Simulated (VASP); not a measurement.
# TaAs: phonons from a supercell

How does the lattice of TaAs vibrate? The start is a computed cell from the Materials Project.

Method: PBEsol; plane waves and PAW (Ta, As), in VASP 6.6.1.

Report form: the programs' logs are mostly left out.

### 1. Set-up

Symmetry: I4_1md, No. 109, tetragonal system. Conventional cell: a = 3.444 Å, b = 3.444 Å, c = 11.736 Å, α = 90.00°, β = 90.00°, γ = 90.00°. Nearest to Ta lie 6 As at 2.61 to 2.62 Å. Nearest to As lie 6 Ta at 2.61 to 2.62 Å. Farther neighbours are not listed.

### 2. Relax the host

Cell and atoms are relaxed first, so that later runs start from this functional's own cell.

The input, INCAR:

```
SYSTEM = TaAs
PREC = Accurate
ENCUT = 350
EDIFF = 1E-06
NELM = 120
ISMEAR = 0
SIGMA = 0.05
LREAL = .FALSE.
ALGO = Normal
GGA = PS
NBANDS = 16
LASPH = .TRUE.
LORBIT = 11
LWAVE = .FALSE.
LCHARG = .FALSE.
KPAR = 4
IBRION = 2
NSW = 40
ISIF = 3
EDIFFG = -0.02
POTIM = 0.4
```

The input, POSCAR:

```
TaAs
1.0
   -1.7218133622      1.7218133622      5.8679415361
    1.7218133622     -1.7218133622      5.8679415361
    1.7218133622      1.7218133622     -5.8679415361
Ta As
2 2
Direct
    0.4999673000      0.4999673000      0.0000000000
    0.2499673000      0.7499673000      0.5000000000
    0.0826321200      0.0826321200      0.0000000000
    0.8326321200      0.3326321200      0.5000000000
```

The input, KPOINTS:

```
Automatic mesh
0
Gamma
8 8 8
0 0 0
```

PAW data sets: Ta and As (PBE family, release 64).

Launch:

```bash
mpirun -np 4 vasp_std
```

Run time: 74 s. Hardware: 4 MPI ranks of Intel Xeon Platinum 8488C (Sapphire Rapids), shared host; peak memory 1.1 GiB; 4.8 min of CPU time.

The PAW data sets were made with PBE, which is usual practice but a small mismatch for other functionals. The data set Ta keeps the semicore shell frozen, which is cheaper and a little less accurate. The run keeps the 8 symmetry operations of its start, so it cannot find a distortion of lower symmetry.

Step by step:

```
step  energy less that of the first step (eV)  largest force (eV/Å)  pressure (GPa)  volume (Å³)
   1                                   0.0000                0.0260           -3.96        69.59
   2                                   0.0184                0.0436            6.23        66.17
   3                                  -0.0184                0.0330            0.01        68.14
   4                                  -0.0184                0.0331            0.09        68.11
   5                                  -0.0192                0.0313            0.09        68.09
   6                                  -0.0194                0.0294            0.08        68.07
   7                                  -0.0194                0.0296            0.08        68.07
   8                                  -0.0195                0.0052           -0.13        68.14
```

```
conventional cell, symmetrised  before   after  change
                         a (Å)   3.444   3.428  -0.5 %
                         b (Å)   3.444   3.428  -0.5 %
                         c (Å)  11.736  11.597  -1.2 %
              volume (Å³/atom)   17.40   17.04  -2.1 %
```

The relaxed structure:

```xyz
4
Lattice="-1.7140 1.7140 5.7987 1.7140 -1.7140 5.7987 1.7140 1.7140 -5.7987" Properties=species:S:1:pos:R:3 pbc="T T T"
Ta    0.0000    0.0000    5.8024
Ta    1.7140    0.0000    2.9030
As    0.0000    0.0000    0.9542
As    0.0000    1.7140    3.8536
```

This step gave:

- electronic cycles: 46
- electrons: 20
- free energy (TOTEN): -37.82 eV
- energy at zero smearing: -37.82 eV
- Fermi energy: 7.172 eV
- pressure: -0.1332 GPa
- labelled metallic, from the levels on this mesh: yes

The run ended after 8 ionic steps, 0.019 eV below its first step, once forces and stress met EDIFFG = -0.02.

### 3. Tight relaxation

Force constants are second derivatives, so residual forces and stress must first be far smaller than in an ordinary relaxation. Smearing and mesh differ from the relaxation before, which can move the cell too.

The input, INCAR:

```
SYSTEM = TaAs
PREC = Accurate
ENCUT = 350
EDIFF = 1E-08
NELM = 120
ISMEAR = 1
SIGMA = 0.2
LREAL = .FALSE.
ALGO = Fast
GGA = PS
NBANDS = 16
LASPH = .TRUE.
LORBIT = 11
LWAVE = .FALSE.
LCHARG = .FALSE.
KPAR = 4
IBRION = 1
NSW = 30
ISIF = 3
EDIFFG = -0.002
POTIM = 0.4
```

The input, POSCAR:

```
TaAs
1.0
   -1.7140155916      1.7140155916      5.7987055667
    1.7140155916     -1.7140155916      5.7987055667
    1.7140155916      1.7140155916     -5.7987055667
Ta As
2 2
Direct
    0.5003183710      0.5003183710      0.0000000000
    0.2503183710      0.7503183710      0.5000000000
    0.0822810490      0.0822810490      0.0000000000
    0.8322810490      0.3322810490      0.5000000000
```

The input, KPOINTS:

```
Automatic mesh
0
Gamma
13 13 13
0 0 0
```

Launch:

```bash
mpirun -np 4 vasp_std
```

Run time: 4 min. Hardware: 4 MPI ranks; peak memory 1.4 GiB.

Relaxation path:

```
step  energy less that of the first step (eV)  largest force (eV/Å)  pressure (GPa)  volume (Å³)
   1                                   0.0000                0.0112           -0.21        68.14
   2                                  -0.0001                0.0116            0.28        67.97
   3                                  -0.0001                0.0050           -0.17        68.12
   4                                  -0.0001                0.0018           -0.04        68.08
   5                                  -0.0001                0.0012           -0.04        68.07
   6                                  -0.0002                0.0000            0.00        68.06
```

```
conventional cell, symmetrised  before   after  change
                         a (Å)   3.428   3.429  +0.0 %
                         b (Å)   3.428   3.429  +0.0 %
                         c (Å)  11.597  11.577  -0.2 %
              volume (Å³/atom)   17.04   17.01  -0.1 %
```

Final coordinates:

```xyz
4
Lattice="-1.7145 1.7145 5.7884 1.7145 -1.7145 5.7884 1.7145 1.7145 -5.7884" Properties=species:S:1:pos:R:3 pbc="T T T"
Ta    0.0000    0.0000    5.7923
Ta    1.7145    0.0000    2.8981
As    0.0000    0.0000    0.9523
As    0.0000    1.7145    3.8465
```

This step gave:

- electronic cycles: 64
- free energy (TOTEN): -37.83 eV
- energy at zero smearing: -37.83 eV
- Fermi energy: 7.177 eV
- pressure: -2.22e-4 GPa

The run ended after 6 ionic steps, 0.000 eV below its first step, once forces and stress met EDIFFG = -0.002.

### 4. Force constants in the supercell

System of this step: TaAs. The cell holds 48 atoms: 24 Ta and 24 As. Cell: a = 12.551 Å, b = 12.551 Å, c = 18.827 Å, α = 148.3°, β = 148.3°, γ = 45.5°. It derives from TaAs.

Each independent atom is moved by 0.015 Å both ways; the forces give the force constants out to half the supercell.

The input, INCAR:

```
SYSTEM = TaAs
PREC = Accurate
ENCUT = 350
EDIFF = 1E-07
NELM = 120
ISMEAR = 1
SIGMA = 0.2
LREAL = Auto
ALGO = Fast
GGA = PS
NBANDS = 156
LASPH = .TRUE.
LWAVE = .FALSE.
LCHARG = .FALSE.
KPAR = 4
IBRION = 6
NSW = 1
NFREE = 2
POTIM = 0.015
ISIF = 0
ADDGRID = .TRUE.
```

The input, POSCAR:

```
TaAs
1.0
   -3.4289619428      3.4289619428     11.5767502498
    3.4289619428     -3.4289619428     11.5767502498
    5.1434429142      5.1434429142    -17.3651253747
Ta As
24 24
Direct
    0.2501683129      0.2501683128      0.0000000000
    0.2501683129      0.2501683128      0.3333333333
    0.2501683128      0.2501683128      0.6666666667
    0.2501683129      0.7501683128      0.0000000000
    0.2501683129      0.7501683128      0.3333333333
    0.2501683129      0.7501683128      0.6666666667
    0.7501683129      0.2501683128      0.0000000000
    0.7501683129      0.2501683128      0.3333333333
    0.7501683129      0.2501683128      0.6666666667
    0.7501683129      0.7501683128      0.0000000000
    0.7501683129      0.7501683128      0.3333333333
    0.7501683129      0.7501683128      0.6666666667
    0.1251683129      0.3751683128      0.1666666667
    0.1251683128      0.3751683128      0.5000000000
    0.1251683128      0.3751683128      0.8333333333
    0.1251683129      0.8751683128      0.1666666667
    0.1251683128      0.8751683128      0.5000000000
    0.1251683129      0.8751683128      0.8333333333
    0.6251683129      0.3751683128      0.1666666667
    0.6251683128      0.3751683128      0.5000000000
    0.6251683129      0.3751683128      0.8333333333
    0.6251683129      0.8751683128      0.1666666667
    0.6251683129      0.8751683128      0.5000000000
    0.6251683129      0.8751683128      0.8333333333
    0.0411313972      0.0411313971      0.0000000000
    0.0411313971      0.0411313971      0.3333333333
    0.0411313971      0.0411313971      0.6666666667
    0.0411313972      0.5411313971      0.0000000000
    0.0411313972      0.5411313971      0.3333333333
    0.0411313972      0.5411313971      0.6666666667
    0.5411313972      0.0411313971      0.0000000000
    0.5411313972      0.0411313971      0.3333333333
    0.5411313972      0.0411313971      0.6666666667
    0.5411313972      0.5411313971      0.0000000000
    0.5411313972      0.5411313971      0.3333333333
    0.5411313972      0.5411313971      0.6666666667
    0.4161313971      0.1661313971      0.1666666667
    0.4161313972      0.1661313971      0.5000000000
    0.4161313971      0.1661313971      0.8333333333
    0.4161313972      0.6661313971      0.1666666667
    0.4161313971      0.6661313971      0.5000000000
    0.4161313971      0.6661313971      0.8333333333
    0.9161313972      0.1661313971      0.1666666667
    0.9161313972      0.1661313971      0.5000000000
    0.9161313972      0.1661313971      0.8333333333
    0.9161313972      0.6661313971      0.1666666667
    0.9161313972      0.6661313971      0.5000000000
    0.9161313972      0.6661313971      0.8333333333
```

The input, KPOINTS:

```
Automatic mesh
0
Gamma
5 5 4
0 0 0
```

Launch:

```bash
mpirun -np 4 vasp_std
```

Elapsed: 3.1 h, on 4 MPI ranks.

The run was stopped at its time limit, so it gives no result of its own.

### 5. Modes at the zone centre

System of this step: TaAs. It takes space group I4_1md (No. 109, tetragonal). Conventional cell: a = 3.429 Å, b = 3.429 Å, c = 11.577 Å, α = 90.00°, β = 90.00°, γ = 90.00°. Nearest to Ta lie 6 As at 2.59 to 2.60 Å. Nearest to As lie 6 Ta at 2.59 to 2.60 Å. Farther neighbours are not listed.

Changes to INCAR since step 4:

```diff
@@ -10,3 +10,3 @@
 GGA = PS
-NBANDS = 156
+NBANDS = 16
 LASPH = .TRUE.
@@ -14,3 +14,2 @@
 LCHARG = .FALSE.
-KPAR = 4
 IBRION = 6
```

The input, POSCAR:

```
TaAs
1.0
   -1.7144809714      1.7144809714      5.7883751249
    1.7144809714     -1.7144809714      5.7883751249
    1.7144809714      1.7144809714     -5.7883751249
Ta As
2 2
Direct
    0.5003366257      0.5003366257      0.0000000000
    0.2503366257      0.7503366257      0.5000000000
    0.0822627943      0.0822627943      0.0000000000
    0.8322627943      0.3322627943      0.5000000000
```

The input, KPOINTS:

```
Automatic mesh
0
Gamma
9 9 9
0 0 0
```

Launch:

```bash
mpirun -np 4 vasp_std
```

Elapsed: 10 min, on 4 MPI ranks; peak memory 1.2 GiB.

The run was stopped at its time limit, so it gives no result of its own.

### 6. Modes at the zone centre, bad settings

Changes to INCAR since step 5:

```diff
@@ -3,3 +3,3 @@
 ENCUT = 350
-EDIFF = 1E-07
+EDIFF = 0.001
 NELM = 120
```

POSCAR is that of step 5.

KPOINTS is that of step 5.

Launch:

```bash
mpirun -np 4 vasp_std
```

The job ended after 5.9 min (4 MPI ranks; peak memory 1.2 GiB).

The fault in the input: loose electronic threshold. The run ended without an error.

### 7. Summary of results

| Quantity | Value |
| --- | --- |
| result | none |

**Reading.** The session ends without its result: «force constants in the supercell» met its time limit.

[Lines on the potential files, build, host, timing and source positions are cut from VASP's logs without a mark.]

[Logs are printed without paths, hosts, clocks, repeated set-up lines and the standing remarks that a program may print on its own settings, such as how far it seeks lower states.]

[Hosts, paths, dates, database ids (printed as entryN), source tags and the programs' standing remarks are cut or masked in the printed files.]

[Runs that stopped without an error message from VASP are left out.]
